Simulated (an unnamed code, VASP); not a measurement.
# Cross-check of PtS2 between VASP and the unnamed code

Aim: how closely do two programs agree when they are given the same cell, functional and k mesh? Of the first pair: The structure shown is the start of the unnamed-code relaxation below; VASP solves that cell, so the two are compared at the walk's first step.

Program: the unnamed code. Level of theory: plane waves, with VASP 6.6.1 beside it; PBE with D3(BJ). Results are calculated unless marked as measured.

### Step 1. The structure

The cell holds 9 atoms: 6 S and 3 Pt. Cell: a = 3.543 Å, b = 3.543 Å, c = 27.365 Å, α = 90.0°, β = 90.0°, γ = 120.0°. It derives from PtS2. As first built, before any earlier steps moved the atoms or strained the cell (in the runner's words): kind sheets cut from a layered crystal; sheets 3. Vacuum lies along c.

### Step 2. The unnamed code: relaxation, PBE with D3(BJ)

The unnamed code runs on its default PAW (the set named soft_2) files.

The two programs are compared at the cell with which this relaxation starts, whose forces are those of its first step.

input.yaml reads:

```yaml
crystal:
  lattice:
    - [3.5432, 0.0, 0.0]
    - [-1.7716, 3.068501211, 0.0]
    - [0.0, 0.0, 27.3652152]
  atoms:
    - { symbol: S, position: [0.333333333, 0.666666667, 0.725929435] }
    - { symbol: Pt, position: [0.0, 0.0, 0.684131569] }
    - { symbol: S, position: [0.666666667, 0.333333333, 0.642333703] }
    - { symbol: S, position: [0.333333333, 0.666666667, 0.541797866] }
    - { symbol: Pt, position: [0.0, 0.0, 0.5] }
    - { symbol: S, position: [0.666666667, 0.333333333, 0.458202134] }
    - { symbol: S, position: [0.333333333, 0.666666667, 0.357666297] }
    - { symbol: Pt, position: [0.0, 0.0, 0.315868431] }
    - { symbol: S, position: [0.666666667, 0.333333333, 0.274070565] }
kpoints:
  mp_grid: { grid: [6, 6, 1] }
scf:
  occupations: { method: fermi_dirac, width: 0.02 }
  n_extra_bands: 9
hamiltonian:
  xc: pbe
  pseudopotentials: { kind: paw }
  dispersion: d3bj
output:
  forces: true
  write_potential: true
  volumetric_format: []
relax:
  f_tol: 0.03
  max_steps: 45
  cell: { fix: [c, alpha, beta] }
```

On the command line:

```bash
dft run input.yaml --threads 4 --pin off --max-ram 12288MiB --backend cpu --events-out ev --progress --plain --runs-dir out
```

Numbers of over 12 decimals in the logs are rounded to 6 here.

Log:

```text
scf.n_extra_bands = 9 over 45 filled bands (N_el = 90.0): the run solves 54 bands
Engine: dft, aarch64-unknown-linux-gnu
Pseudopotentials: kind: paw
Pseudopotential: S, paw, valence charge 6, recommended cutoff 420 eV (normal), S.paw
Pseudopotential: Pt, paw, valence charge 18, recommended cutoff 420 eV (normal), Pt.paw
Functional definition: PBE
  parameter kappa = 0.804
  parameter beta = 0.066725
  exchange = pbe_x(kappa = kappa, mu = beta*pi^2/3)
  correlation = pbe_c(beta = beta)
Crystal: 9 atoms, lattice volume = 297.523 Å³
Basis set: ecut = 420 eV, 5785 PW (Γ), exchange–correlation on 48×48×384 points (8 copies of the dense FFT grid, shifted against one another)
Bands: 54, of which v1, the nominal top of the filled ones, is band 45 counted from 1 (44 counted from 0)
Symmetry: 12 space group operations
Space group: P-3m1 (ITA 164), of the structure as read, at distance tolerance 6.7e-5 Å
k-points: 7 of 36
Non-local potential: S, projectors of the file, l = 0: 2, l = 1: 2, l = 2: 2
Non-local potential: Pt, projectors of the file, l = 0: 3, l = 1: 2, l = 2: 2, l = 3: 1
PAW form: soft (Blöchl's): semilocal exchange-correlation on the pseudo side does not see the compensation charge
PAW one-centre angular grid: S, 110 points (default); XC on 64 Gauss nodes
PAW one-centre angular grid: Pt, 590 points (default); XC on 64 Gauss nodes
Initial density: superposition of atomic densities (neutral atoms: chi_scale 0, normalization atom), corrected by the library's trained network
Initial wavefunctions: pseudopotential atomic-orbital guess
Functional: x = pbe(κ = 0.804, μ = 0.219515), c = pbe(β = 0.066725)
SCF iter   1: F=—  HF=-42987.574059 eV  |F-HF|=—  |Δ(HF+E_count)|=         —  Δρ=2.48e-3  dr2=2.00e-2  ethr=1.77e-3  ⟨swp⟩=10.9  Hψ=1849  notcnv=0
preconditioner: auto → Resta (q_TF=auto, 2.235 Å⁻¹)  ε∞=4.8  [insulator: Δε(μ)=1.185 eV  Ē_g=8.937 eV  σ=0.020 eV  W_gap=1.00  n_scr=60 (ndim 8)  ℏωp=17.5 eV  f_vac=0.443  D(μ)=0.00/eV (n_scr^D=0)  ε∞_Penn≈4.8  vacuum switching on, ρ_ref=5.8e-3 e/Å³]
SCF iter   2: F=—  HF=-42987.572484 eV  |F-HF|=—  |Δ(HF+E_count)|=   1.58e-3  Δρ=1.26e-3  dr2=6.17e-3  ethr=2.23e-5  ⟨swp⟩=2.7  Hψ=748  notcnv=0  defer=21
SCF iter   3: F=—  HF=-42987.573044 eV  |F-HF|=—  |Δ(HF+E_count)|=   5.60e-4  Δρ=6.19e-4  dr2=4.21e-3  ethr=6.86e-6  ⟨swp⟩=2.0  Hψ=594  notcnv=0  defer=21
SCF iter   4: F=—  HF=-42987.572607 eV  |F-HF|=—  |Δ(HF+E_count)|=   4.37e-4  Δρ=1.93e-4  dr2=1.28e-4  ethr=4.68e-6  ⟨swp⟩=2.0  Hψ=403  notcnv=0  defer=21
SCF iter   5: F=—  HF=-42987.572643 eV  |F-HF|=—  |Δ(HF+E_count)|=   3.53e-5  Δρ=1.56e-4  dr2=1.74e-4  ethr=1.42e-7  ⟨swp⟩=3.4  Hψ=826  notcnv=0  defer=21
SCF iter   6: F=—  HF=-42987.572614 eV  |F-HF|=—  |Δ(HF+E_count)|=   2.85e-5  Δρ=4.08e-5  dr2=1.37e-5  ethr=1.42e-7  ⟨swp⟩=2.0  Hψ=516  notcnv=0  defer=21
SCF iter   7: F=—  HF=-42987.572842 eV  |F-HF|=—  |Δ(HF+E_count)|=   2.28e-4  Δρ=1.98e-5  dr2=2.24e-6  ethr=1.52e-8  ⟨swp⟩=2.0  Hψ=532  notcnv=0  defer=21
SCF iter   8: F=-42987.572842 eV  HF=-42987.572842 eV  |F-HF|=2.27e-8  |Δ(HF+E_count)|=   3.36e-8  Δρ=3.99e-6  dr2=6.31e-8  ethr=1.11e-10  ⟨swp⟩=9.1  Hψ=3183  notcnv=0
SCF 1 converged in 8 iterations: F = -42987.572842 eV  dr2 = 6.31e-8
  greatest PAW one-centre occupation: 1.000 electrons in one spin orbital (limit 2), on the Pt atom at site 4 (counted from 0), in its partial waves of l = 0
relax step   1: F+E_penalty+E_count = -42987.57284189 eV  Δ(F+E_penalty+E_count) = +0.000e0 eV  max|allowed force component| = 1.359e0 eV/Å  Δτ_max = 0.0000 Å  P = +4.447 GPa  Ω = 297.523 Å³  fix = [c, alpha, beta]  reactions: c +4.102 GPa  (8 SCF iters, dr2 threshold 1.00e-7 eV, accepted)
[...]
relax step   5: F+E_penalty+E_count = -42987.97166589 eV  Δ(F+E_penalty+E_count) = -6.303e-4 eV  max|allowed force component| = 1.008e-2 eV/Å  Δτ_max = 0.0385 Å  P = -0.008 GPa  Ω = 301.477 Å³  energy of the carried Pulay correction = -4.493e-4 eV  fix = [c, alpha, beta]  reactions: c -0.017 GPa  (8 SCF iters, dr2 threshold 7.74e-8 eV, accepted)
[...]
relax step   6: F+E_penalty+E_count = -42987.97207221 eV  Δ(F+E_penalty+E_count) = -4.063e-4 eV  max|allowed force component| = 1.009e-2 eV/Å  Δτ_max = 0.0000 Å  P = -0.010 GPa  Ω = 301.477 Å³  fix = [c, alpha, beta]  reactions: c -0.020 GPa  stress off target by 4.99e-3 GPa on what of the cell is left free  SCF on the basis re-selected at this cell (its energy is not comparable with the rows above)  (6 SCF iters)
basis re-selected at this cell: Δ(F+E_penalty+E_count) = -4.063e-4 eV, ΔP = -0.002 GPa vs the last step (what re-selecting the basis moved, of the pressure what is left beyond the Pulay correction that the steps carried, after the strain that the cell walked since its last selection, with what the two solves' SCF thresholds leave and, on support functions, any second-order correction that the steps lacked; it is no m [...]
SCF converged after 6 iterations
Free energy (F): -42987.972072 eV
Harris-Foulkes:  -42987.972072 eV  (|F-HF|=1.46e-10)
Internal energy: -42987.972072 eV  (E = F + TS)
E sigma→0 (E₀):  -42987.972072 eV
Fermi energy:    3.912628 eV
--- Per-component energies (eV) ---
  E_band       = -1621.355944
  E_kinetic    = 2551.455829
  E_local      = -83577.670365  (includes V_loc(G=0)·N_el)
  E_nonlocal   = 765.919380
  E_hartree    = 40482.957912
  E_xc         = -1368.389947
  E_vxc        = -1433.883022  (∫ρ·V_xc dr)
  E_paw        = -31961.664153  (= ΣΔE_a)
  E_vpaw       = -893.092889  (= ΣTr[D̂ρ^β])
  E_aug_tail   = 0.000563  (compensation charges beyond the density's cutoff)
  E_ewald      = 30122.891865
  E_disp       = -3.473155  (pairwise vdW)
  E_smearing   = -0.000000  (= −TS)
  E_closure    = -0.000000  (closes the sum)
  Σ components = -42987.972072   (vs F -42987.972072, Δ=0.00e0)
--- Forces (eV/Å), atoms counted from 1 ---
  atom   1  S     -0.00000000    -0.00000000     0.00506491
  atom   2  Pt     0.00000000     0.00000000    -0.01008856
  atom   3  S      0.00000000     0.00000000     0.00185235
  atom   4  S     -0.00000000    -0.00000000     0.00217908
  atom   5  Pt     0.00000000     0.00000000     0.00000000
  atom   6  S      0.00000000     0.00000000    -0.00217908
  atom   7  S      0.00000000    -0.00000000    -0.00185235
  atom   8  Pt     0.00000000    -0.00000000     0.01008856
  atom   9  S      0.00000000     0.00000000    -0.00506491
  max |Σ_I F_I| component: 4.63e-18 eV/Å
--- Stress (GPa, compression-positive) ---
       -0.004989      -0.000000      -0.000000
       -0.000000      -0.004989      -0.000000
       -0.000000      -0.000000      -0.019616
  P = ⅓ Tr σ = -0.0099 GPa (-0.099 kbar)
--- Band table (eV; the first three rows and the last of 7) ---
  k-point 0: bands = [... 41 lower, 2.3726, 2.3726, 2.8105, 3.5430, 5.3841, 5.3841, 5.7762, 5.7762, ... 5 higher]
  k-point 1: bands = [... 41 lower, 2.4585, 2.4674, 3.0834, 3.5001, 4.7411, 4.8612, 4.9951, 5.0610, ... 5 higher]
  k-point 2: bands = [... 41 lower, 1.7136, 1.8540, 2.2147, 2.8113, 4.3250, 4.8890, 4.9198, 5.4177, ... 5 higher]
  k-point 6: bands = [... 41 lower, 1.7979, 1.7979, 2.0421, 2.0421, 4.3178, 4.3178, 4.9233, 4.9233, ... 5 higher]
--- Relaxed structure (5 steps of the walk, 5 accepted, 1 SCFs on fresh bases) ---
  F+E_penalty+E_count = -42987.97207221 eV   max|allowed force component| = 1.009e-2 eV/Å   (the final SCF, on the basis selected at the relaxed cell)
  cell:  # Å, volume = 301.4772 Å³
    - [3.566667, 0.0, 0]
    - [-1.783333, 3.088824, 0]
    - [0, 0, 27.3652152]
  atoms:
    - { symbol: S, position: [0.333333, 0.666667, 0.718105] }
    - { symbol: Pt, position: [0, 0, 0.672846] }
    - { symbol: S, position: [0.666667, 0.333333, 0.628744] }
    - { symbol: S, position: [0.333333, 0.666667, 0.544408] }
    - { symbol: Pt, position: [0, 0, 0.500000] }
    - { symbol: S, position: [0.666667, 0.333333, 0.455592] }
    - { symbol: S, position: [0.333333, 0.666667, 0.371256] }
    - { symbol: Pt, position: [0, 0, 0.327154] }
    - { symbol: S, position: [0.666667, 0.333333, 0.281895] }
```

The job ended after 13 s (4 threads of Arm Neoverse V1, shared host; peak memory 0.77 GiB).

Reading the cycles: dr2 is the Hartree energy of the density residual (eV), the measure of convergence; HF is the Harris–Foulkes estimate of the energy, which meets the free energy F at convergence.

### Step 3. VASP: single point, PBE with D3(BJ), start cell, pair 1

The same cell, functional, mesh and smearing now go to VASP, with its own data sets.

Lines of VASP's logs that name or quote its potential files are left out.

INCAR reads:

```
SYSTEM = PtS2
PREC = Accurate
ENCUT = 400
EDIFF = 1E-06
NELM = 120
ISMEAR = -1
SIGMA = 0.02
LREAL = .FALSE.
ALGO = Normal
GGA = PE
IVDW = 12
NBANDS = 42
LASPH = .TRUE.
LORBIT = 11
LWAVE = .FALSE.
LCHARG = .FALSE.
ISIF = 2
GGA_COMPAT = .FALSE.
EFERMI = MIDGAP
KPAR = 2
```

POSCAR reads:

```
PtS2
1.0
    3.5432000000      0.0000000000      0.0000000000
   -1.7716000000      3.0685010000      0.0000000000
    0.0000000000      0.0000000000     27.3652150000
S Pt
6 3
Direct
    0.3333332790      0.6666665580      0.7259294327
    0.6666667210      0.3333334420      0.6423337072
    0.3333332790      0.6666665580      0.5417978627
    0.6666667210      0.3333334420      0.4582021373
    0.3333332790      0.6666665580      0.3576662928
    0.6666667210      0.3333334420      0.2740705673
    0.0000000000      0.0000000000      0.6841315882
    0.0000000000      0.0000000000      0.5000000183
    0.0000000000      0.0000000000      0.3158684483
```

KPOINTS reads:

```
Automatic mesh
0
Gamma
6 6 1
0 0 0
```

PAW data sets: S and Pt (PBE family, release 64).

On the command line:

```bash
mpirun -np 2 vasp_std
```

Log:

```text
[banner, memory and clock lines left out]
running    2 mpi-ranks, on    1 nodes
 distrk:  each k-point on    1 cores,    2 groups
 distr:  one band on    1 cores,    1 groups

 POSCAR found type information on POSCAR S Pt
 POSCAR found :  2 types and       9 ions
 LDA part: xc-table for (Slater+PW92), standard interpolation
 POSCAR, INCAR and KPOINTS ok, starting setup
 FFT: planning ... GRIDC
 FFT: planning ... GRID_SOFT
 FFT: planning ... GRID
 WAVECAR not read
 entering main loop
       N       E                     dE             d eps       ncg     rms          rms(c)
DAV:   1     0.424322849030E+03    0.42432E+03   -0.24632E+04   588   0.108E+03
DAV:   2    -0.117535754643E+02   -0.43608E+03   -0.41674E+03   794   0.241E+02
DAV:   3    -0.488770848959E+02   -0.37124E+02   -0.36220E+02   696   0.737E+01
DAV:   4    -0.500355712721E+02   -0.11585E+01   -0.11515E+01   768   0.142E+01
DAV:   5    -0.500743122974E+02   -0.38741E-01   -0.38724E-01   726   0.246E+00    0.346E+01
DAV:   6    -0.464561047376E+02    0.36182E+01   -0.21746E+01   648   0.308E+01    0.225E+01
DAV:   7    -0.460781995594E+02    0.37791E+00   -0.56338E+00   632   0.170E+01    0.809E+00
DAV:   8    -0.458893226707E+02    0.18888E+00   -0.37808E-01   694   0.421E+00    0.213E+00
DAV:   9    -0.458594178006E+02    0.29905E-01   -0.14794E-01   712   0.253E+00    0.453E-01
DAV:  10    -0.458607243637E+02   -0.13066E-02   -0.13545E-02   702   0.556E-01    0.537E-01
DAV:  11    -0.458613579430E+02   -0.63358E-03   -0.29539E-03   720   0.283E-01    0.315E-01
DAV:  12    -0.458617057363E+02   -0.34779E-03   -0.35081E-03   694   0.339E-01    0.589E-01
DAV:  13    -0.458612528534E+02    0.45288E-03   -0.45361E-04   684   0.946E-02    0.421E-01
DAV:  14    -0.458610227883E+02    0.23007E-03   -0.39072E-04   712   0.691E-02    0.210E-01
DAV:  15    -0.458609854054E+02    0.37383E-04   -0.78438E-05   744   0.302E-02    0.107E-01
DAV:  16    -0.458609849517E+02    0.45370E-06   -0.30272E-06   560   0.978E-03
   1 F= -.49213197E+02 E0= -.49213197E+02  d E =-.371874E-13
```

Parts of OUTCAR (step 3):

```text
ion  position               nearest neighbor table
   1  0.333  0.667  0.726-   7 2.34   7 2.34   7 2.34
   2  0.667  0.333  0.642-   7 2.34   7 2.34   7 2.34
   3  0.333  0.667  0.542-   8 2.34   8 2.34   8 2.34
   4  0.667  0.333  0.458-   8 2.34   8 2.34   8 2.34
   5  0.333  0.667  0.358-   9 2.34   9 2.34   9 2.34
   6  0.667  0.333  0.274-   9 2.34   9 2.34   9 2.34
   7  0.000  0.000  0.684-   1 2.34   2 2.34   1 2.34   1 2.34   2 2.34   2 2.34
   8  0.000  0.000  0.500-   3 2.34   4 2.34   3 2.34   3 2.34   4 2.34   4 2.34
   9  0.000  0.000  0.316-   5 2.34   6 2.34   5 2.34   5 2.34   6 2.34   6 2.34

  LATTYP: Found a hexagonal cell.
 ALAT       =     3.5432000000
 C/A-ratio  =     7.7233052043

 Subroutine GETGRP returns: Found 12 space group operations
 (whereof 12 operations were pure point group operations)

The static configuration has the point symmetry D_3d.

 Found      7 irreducible k-points:

   k-points           NKPTS =      7   k-points in BZ     NKDIM =      7   number of bands    NBANDS=     42

   dimension x,y,z NGX =    24 NGY =   24 NGZ =  180
   dimension x,y,z NGXF=    48 NGYF=   48 NGZF=  360

   ENCUT  =  400.0 eV  29.40 Ry    5.42 a.u.   5.78  5.78 44.63*2*pi/ulx,y,z

   NELECT =      66.0000    total number of electrons

 k-points in reciprocal lattice and weights: Automatic mesh
   0.00000000  0.00000000  0.00000000       0.028
   0.16666667  0.00000000  0.00000000       0.167
   0.33333333 -0.00000000  0.00000000       0.167
   0.50000000  0.00000000  0.00000000       0.083
   0.16666667  0.16666667  0.00000000       0.167
   0.33333333  0.16666667  0.00000000       0.333
   0.33333333  0.33333333  0.00000000       0.056

 average (electrostatic) potential at core
       1 -90.7967       2 -90.8614       3 -90.8618       4 -90.8618       5 -90.8614
       6 -90.7967       7 -73.9374       8 -73.9548       9 -73.9374

 E-fermi :   1.7440

 k-point     1 :       0.0000    0.0000    0.0000
  band No.  band energies     occupation
    ...
     29       0.0297      2.00000
     30       0.0809      2.00000
     31       0.0809      2.00000
     32       0.4889      2.00000
     33       0.8942      2.00000
     34       3.7734      0.00000
     35       3.7734      0.00000
     36       3.9605      0.00000
     37       3.9605      0.00000
     38       4.1107      0.00000
    ...

 k-point     2 :       0.1667    0.0000    0.0000
  band No.  band energies     occupation
    ...
     29       0.1388      2.00000
     30       0.3559      2.00000
     31       0.3755      2.00000
     32       0.9465      2.00000
     33       1.1427      2.00000
     34       2.6866      0.00000
     35       2.7343      0.00000
     36       2.7701      0.00000
     37       3.3343      0.00000
     38       3.5595      0.00000
    ...

 k-point     3 :       0.3333   -0.0000    0.0000
  band No.  band energies     occupation
    ...
     29      -0.6727      2.00000
     30      -0.5995      2.00000
     31      -0.3498      2.00000
     32       0.0976      2.00000
     33       0.5429      2.00000
     34       2.3453      0.00000
     35       2.7725      0.00000
     36       3.2441      0.00000
     37       3.2786      0.00000
     38       3.5342      0.00000
    ...

 Edisp (eV)   -3.35221

  Total       8.04076     8.04075     7.36514     0.00000     0.00000     0.00000
  in kB      43.29987    43.29987    39.66166     0.00000     0.00000     0.00000
  external pressure =       42.09 kB  Pullay stress =        0.00 kB

  energy-cutoff  :      400.00
  volume of cell :      297.52
      direct lattice vectors                 reciprocal lattice vectors
     3.543200000  0.000000000  0.000000000     0.282230752  0.162946012  0.000000000
    -1.771600000  3.068501000  0.000000000     0.000000000  0.325892023  0.000000000
     0.000000000  0.000000000 27.365215000     0.000000000  0.000000000  0.036542742

 POSITION                                       TOTAL-FORCE (eV/Angst)
 -----------------------------------------------------------------------------------
      0.00000      2.04567     19.86522        -0.000000      0.000000      1.314659
      1.77160      1.02283     17.57760        -0.000000      0.000000     -1.216184
      0.00000      2.04567     14.82641         0.000000      0.000000      1.246022
      1.77160      1.02283     12.53880        -0.000000      0.000000     -1.246022
      0.00000      2.04567      9.78762         0.000000     -0.000000      1.216184
      1.77160      1.02283      7.50000         0.000000     -0.000000     -1.314659
      0.00000      0.00000     18.72141         0.000000     -0.000000     -0.225204
      0.00000      0.00000     13.68261         0.000000      0.000000      0.000000
      0.00000      0.00000      8.64381         0.000000      0.000000      0.225204
 -----------------------------------------------------------------------------------
    total drift:                                0.000000     -0.000000     -0.000963

  FREE ENERGIE OF THE ION-ELECTRON SYSTEM (eV)
  ---------------------------------------------------
  free  energy   TOTEN  =       -49.2131972135 eV

  energy  without entropy=      -49.2131972135  energy(sigma->0) =      -49.21319721

 total charge
# of ion       s       p       d       tot
------------------------------------------
    1        1.356   2.314   0.000   3.670
    2        1.360   2.307   0.000   3.667
    3        1.360   2.308   0.000   3.668
    4        1.360   2.308   0.000   3.668
    5        1.360   2.307   0.000   3.667
    6        1.356   2.314   0.000   3.670
    7        0.730   0.874   8.025   9.629
    8        0.731   0.874   8.027   9.632
    9        0.730   0.874   8.025   9.629
--------------------------------------------------
tot         10.344  16.480  24.077  50.901

[... 3 further parts left out ...]
```

[end of part 1 of 2]

[Lines on the potential files, build, host, timing and source positions are cut from VASP's logs without a mark.]

[Logs are printed without paths, hosts, clocks, repeated set-up lines and the standing remarks that a program may print on its own settings, such as how far it seeks lower states.]

[Hosts, paths, dates, database ids (printed as entryN), source tags and the programs' standing remarks are cut or masked in the printed files.]

[VASP runs that did not converge can be left out without a line of their own.]
